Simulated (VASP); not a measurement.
# PdPt (R-3m) in VASP: notebook

Runs on PdPt. Level: PBEsol. Tasks: single point.

All numbers are computed with VASP 6.6.1; they aren't measurements. Logs are shortened: lines on timing, memory, paths and dates and some standing lists are left out, and cuts for length are marked.

**1. Starting point**

The structure is trigonal, space group R-3m (No. 166). The conventional cell has a = 2.748 Å, b = 2.748 Å, c = 13.529 Å, α = 90.00°, β = 90.00°, γ = 120.00°. Around Pd (site symmetry -3m) lie 6 Pd at 2.75 Å and 6 Pt at 2.76 Å. Pt (site symmetry -3m) is surrounded by 6 Pt at 2.75 Å and 6 Pd at 2.76 Å.

The cell comes from a database or a generator and needn't be the stable form of this composition.

**2. Single point, PBEsol**

INCAR

```
ALGO = Fast
EDIFF = 1E-6
ENCUT = 520
GGA = PS
ISIF = 2
ISMEAR = 0
LASPH = True
LCHARG = False
LREAL = False
LWAVE = False
NBANDS = 17
NELM = 100
PREC = Accurate
SIGMA = 0.1
```

KPOINTS

```
k-points
0
Gamma
  18 18 18
```

POSCAR

```
PdPt
1.0
    1.3740545226      0.7933107485      4.5097089423
   -1.3740545226      0.7933107485      4.5097089423
    0.0000000000     -1.5866214970      4.5097089423
Pd Pt
1 1
Direct
    0.0000000000      0.0000000000      0.0000000000
    0.5000000000      0.5000000000      0.5000000000
```

Potentials or basis: VASP PAW PBE potentials, release 64 (Pd, Pt).

Run with:

```
> cat potpaw_PBE.64/Pd/POTCAR potpaw_PBE.64/Pt/POTCAR > POTCAR
> mpirun -np 1 vasp_std > vasp.out
```

OUTCAR:

```text
EDIFF = 1E-6
   ENCUT = 520
   GGA = PS
   ISIF = 2
   ISMEAR = 0
   LASPH = True
   LREAL = False
   NELM = 100
   PREC = Accurate

 ion  position               nearest neighbor table
   1  0.000  0.000  0.000-   2 2.76   2 2.76   2 2.76   2 2.76   2 2.76   2 2.76
   2  0.500  0.500  0.500-   1 2.76   1 2.76   1 2.76   1 2.76   1 2.76   1 2.76

  LATTYP: Found a trigonal (rhomboedric) cell.
 ALAT       =     4.7806738562
 COS(alpha) =     0.8347811122

  Lattice vectors:

 A1 = (   1.3740545226,   0.7933107485,   4.5097089423)
 A2 = (  -1.3740545226,   0.7933107485,   4.5097089423)
 A3 = (   0.0000000000,  -1.5866214970,   4.5097089423)

Analysis of symmetry for initial positions (statically):
=====================================================================
 Subroutine PRICEL returns:
 Original cell was already a primitive cell.

 Routine SETGRP: Setting up the symmetry group for a
 trigonal (rhombohedral) supercell.

 Subroutine GETGRP returns: Found 12 space group operations
 (whereof 12 operations were pure point group operations)
 out of a pool of 12 trial point group operations.

The static configuration has the point symmetry D_3d.

Analysis of symmetry for dynamics (positions and initial velocities):
=====================================================================
 Subroutine PRICEL returns:
 Original cell was already a primitive cell.

 Routine SETGRP: Setting up the symmetry group for a
 trigonal (rhombohedral) supercell.

 Subroutine GETGRP returns: Found 12 space group operations
 (whereof 12 operations were pure point group operations)
 out of a pool of 12 trial point group operations.

The dynamic configuration has the point symmetry D_3d.

 Subroutine INISYM returns: Found 12 space group operations
 (whereof 12 operations are pure point group operations),
 and found     1 'primitive' translations

----------------------------------------------------------------------------------------

                                     Primitive cell

  volume of cell :      29.4949

  direct lattice vectors                    reciprocal lattice vectors
     1.374054523  0.793310749  4.509708942     0.363886579  0.210090015  0.073914600
    -1.374054523  0.793310749  4.509708942    -0.363886579  0.210090015  0.073914600
     0.000000000 -1.586621497  4.509708942     0.000000000 -0.420180029  0.073914600

  length of vectors
     4.780673856  4.780673856  4.780673856     0.426631720  0.426631720  0.426631720

  position of ions in fractional coordinates (direct lattice)
     0.000000000  0.000000000  0.000000000
     0.500000000  0.500000000  0.500000000

  ion indices of the primitive-cell ions
   primitive index   ion index
                 1           1
                 2           2

----------------------------------------------------------------------------------------

 KPOINTS: k-points

Automatic generation of k-mesh.
 Grid dimensions read from file:
 generate k-points for:   18   18   18

 Generating k-lattice:

  Cartesian coordinates                     Fractional coordinates (reciprocal lattice)
     0.020215921  0.011671667  0.004106367     0.055555556  0.000000000  0.000000000
    -0.020215921  0.011671667  0.004106367     0.000000000  0.055555556  0.000000000
     0.000000000 -0.023343335  0.004106367     0.000000000  0.000000000  0.055555556

  Length of vectors
     0.023701762  0.023701762  0.023701762

  Shift w.r.t. Gamma in fractional coordinates (k-lattice)
     0.000000000  0.000000000  0.000000000

 Subroutine IBZKPT returns following result:
 ===========================================

 Found    580 irreducible k-points:

 Following reciprocal coordinates:
            Coordinates               Weight
  0.000000  0.000000  0.000000      1.000000
  0.055556  0.000000  0.000000      6.000000
  0.111111  0.000000  0.000000      6.000000
  0.166667  0.000000  0.000000      6.000000
  0.222222  0.000000  0.000000      6.000000
  0.277778  0.000000  0.000000      6.000000
[... 16 lines left out ...]
 -0.277778  0.055556 -0.000000     12.000000
 -0.222222  0.055556  0.000000     12.000000
 [... further k-points ...]
   k-points           NKPTS =    580   k-points in BZ     NKDIM =    580   number of bands    NBANDS=     17
   number of dos      NEDOS =    301   number of ions     NIONS =      2
   total plane-waves  NPLWV =  46656
   dimension x,y,z NGX =    36 NGY =   36 NGZ =   36
   dimension x,y,z NGXF=    72 NGYF=   72 NGZF=   72
   ions per type =               1   1
   NGX,Y,Z   is equivalent  to a cutoff of  12.52, 12.52, 12.52 a.u.
   NGXF,Y,Z  is equivalent  to a cutoff of  25.04, 25.04, 25.04 a.u.
 SYSTEM =  unknown system
   PREC   = accura    normal or accurate (medium, high low for compatibility)
   ISTART =      0    job   : 0-new  1-cont  2-samecut
   ICHARG =      2    charge: 1-file 2-atom 10-const
   ISPIN  =      1    spin polarized calculation?
   LNONCOLLINEAR =      F non collinear calculations
   LSORBIT =      F    spin-orbit coupling
   LASPH  =      T    aspherical Exc in radial PAW
   ENCUT  =  520.0 eV  38.22 Ry    6.18 a.u.   8.89  8.89  8.89*2*pi/ulx,y,z
   NELM   =    100;   NELMIN=  2; NELMDL= -5     # of ELM steps
   EDIFF  = 0.1E-05   stopping-criterion for ELM
   LREAL  =      F    real-space projection
   EDIFFG = 0.1E-04   stopping-criterion for IOM
   NSW    =      0    number of steps for IOM
   IBRION =     -1    ionic relax: 0-MD 1-quasi-New 2-CG
   NFREE  =      0    steps in history (QN), initial steepest desc. (CG)
   ISIF   =      2    stress and relaxation
   ISYM   =      2    0-nonsym 1-usesym 2-fastsym
   POTIM  = 0.5000    time-step for ionic-motion
   TEBEG  =    0.0;   TEEND  =   0.0 temperature during run
   PSTRESS=    0.0 pullay stress
   NELECT =      20.0000    total number of electrons
   NUPDOWN=      -1.0000    fix difference up-down
   EMIN   =  10.00;   EMAX   =-10.00  energy-range for DOS
   EFERMI =   0.00;   METHOD = LEGACY
   ISMEAR =     0;   SIGMA  =   0.10  broadening in eV -4-tet -1-fermi 0-gaus
   EFERMI_NEDOS =   21; number of points for ismear=-14 and -15
   IALGO  =     68    algorithm
   IMIX   =      4    mixing-type and parameters
     AMIX     =   0.40;   BMIX     =  1.00
     AMIX_MAG =   1.60;   BMIX_MAG =  1.00
  volume/ion in A,a.u.               =      14.75        99.52
  Fermi-wavevector in a.u.,A,eV,Ry     =   1.438255  2.717907 28.144694  2.068577
  Thomas-Fermi vector in A             =   2.557242
   LORBIT       =      0    0 simple, 1 ext, 2 COOP (PROOUT), +10 PAW based schemes
   GGA     = PS    functional components
   LHFCALC =     F    Hartree Fock is set to
   AEXX    =    0.0000 exact exchange contribution
   IVDW    =     0    specifies the selected vdW correction
   LEPSILON=     F    determine dielectric tensor
   LRPA    =     F    only Hartree local field effects (RPA)
 non-spin polarized calculation
 RMM-DIIS sequential band-by-band and
 Gauss-broadening in eV      SIGMA  =   0.10
  energy-cutoff  :      520.00
  volume of cell :       29.49
 maximum number of plane-waves:       806
   NGX = 17   NGY = 17   NGZ = 17

 number of electron      20.0000000 magnetization

 Free energy of the ion-electron system (eV)
  ---------------------------------------------------
  ext. energy  EPLUGINS =         0.00000000
  ---------------------------------------------------
  free energy    TOTEN  =       -13.01565793 eV

  energy without entropy =      -12.99796285  energy(sigma->0) =      -13.00681039

 E-fermi :  10.5543     XC(G=0): -13.5781

 val. band max:       10.5526108734   @ k =  -0.1111  -0.1111   0.0556
 cond. band min:      10.5544577146   @ k =   0.2222   0.2222   0.1111
 fundamental gap:      0.0018468412
 Fermi energy:        10.5542981176

 k-point     1 :       0.0000    0.0000    0.0000
  band No.  band energies     occupation
      1       1.3727      2.00000
      2       4.2770      2.00000
      3       6.8865      2.00000
      4       6.8865      2.00000
      5       7.2072      2.00000
      6       7.4264      2.00000
[... 9 lines left out ...]
     16      30.6728      0.00000
     17      30.6731      0.00000

 k-point     2 :       0.0556    0.0000    0.0000
  band No.  band energies     occupation
      1       1.4885      2.00000
      2       4.3622      2.00000
      3       6.8194      2.00000
      4       6.9623      2.00000
      5       7.2451      2.00000
      6       7.3691      2.00000
[... 9 lines left out ...]
     16      30.1938      0.00000
     17      30.6823      0.00000

 k-point     3 :       0.1111    0.0000    0.0000
  band No.  band energies     occupation
      1       1.8270      2.00000
      2       4.6062      2.00000
      3       6.6355      2.00000
      4       7.1661      2.00000
      5       7.1797      2.00000
      6       7.3989      2.00000
[... 9 lines left out ...]
     16      29.0850      0.00000
     17      29.7189      0.00000

 k-point     4 :       0.1667    0.0000    0.0000
  band No.  band energies     occupation
      1       2.3588      2.00000
      2       4.9657      2.00000
      3       6.3968      2.00000
      4       6.9005      2.00000
      5       7.4970      2.00000
      6       7.5827      2.00000
[... 9 lines left out ...]
     16      28.4048      0.00000
     17      28.5206      0.00000
[... 343 lines left out ...]
      1       4.3252      2.00000
      2       5.5630      2.00000
      3       5.9178      2.00000
      4       6.4002      2.00000
      5       7.1722      2.00000
      6       7.4460      2.00000
[... 9 lines left out ...]
     16      26.3844      0.00000
     17      27.4369      0.00000

 k-point    23 :      -0.2778    0.0556   -0.0000
  band No.  band energies     occupation
      1       4.0140      2.00000
      2       5.4937      2.00000
      3       6.1036      2.00000
      4       6.3517      2.00000
      5       7.2351      2.00000
      6       7.4291      2.00000
[... 9 lines left out ...]
     16      26.9700      0.00000
     17      27.9506      0.00000

 k-point    24 :      -0.2222    0.0556    0.0000
  band No.  band energies     occupation
      1       3.4116      2.00000
      2       5.4540      2.00000
      3       6.1640      2.00000
      4       6.4344      2.00000
      5       7.3453      2.00000
      6       7.6374      2.00000
[... 9 lines left out ...]
     16      27.4624      0.00000
     17      28.1872      0.00000

 [... further k-points ...]

------------------------ aborting loop because EDIFF is reached ----------------------------------------

  FORCE on cell =-STRESS in cart. coord.  units (eV):
  Direction    XX          YY          ZZ          XY          YZ          ZX
  --------------------------------------------------------------------------------------
  -------------------------------------------------------------------------------------
  Total       -0.0591781     -0.0591781     -0.0633309      0.0000000      0.0000000      0.0000000
  in kB       -3.2145795     -3.2145795     -3.4401649      0.0000000      0.0000000      0.0000000
  external PRESSURE =      -3.2897747 kB  Pullay stress =       0.0000000 kB

 VOLUME and BASIS-vectors are now :
 -----------------------------------------------------------------------------
  energy-cutoff  :      520.00
  volume of cell :       29.49
      direct lattice vectors                 reciprocal lattice vectors
     1.374054523  0.793310749  4.509708942     0.363886579  0.210090015  0.073914600
    -1.374054523  0.793310749  4.509708942    -0.363886579  0.210090015  0.073914600
     0.000000000 -1.586621497  4.509708942     0.000000000 -0.420180029  0.073914600

 POSITION                                       TOTAL-FORCE (eV/Angst)
 -----------------------------------------------------------------------------------
      0.00000      0.00000      0.00000        -0.000000     -0.000000     -0.000000
      0.00000      0.00000      6.76456         0.000000      0.000000      0.000000
 -----------------------------------------------------------------------------------
    total drift:                                0.000000     -0.000000      0.000000

  FREE ENERGIE OF THE ION-ELECTRON SYSTEM (eV)
  ---------------------------------------------------
  free  energy   TOTEN  =       -13.0156579341 eV

  energy  without entropy=      -12.9979628451  energy(sigma->0) =      -13.00681039
```

Run time: 5.4 min. Hardware: 1 thread of Intel Xeon Platinum 8488C (Sapphire Rapids), shared host; peak memory 0.47 GiB.

Results:

| Item | Value |
| --- | --- |
| Free energy | -13.0157 eV |
| Pressure | -0.3 GPa |
| Band gap on the k mesh | none (metal or under the smearing width) |

Caveat: the PAW data sets were made with another functional, which shifts forces and pressure a little.

[end of part 1 of 2]
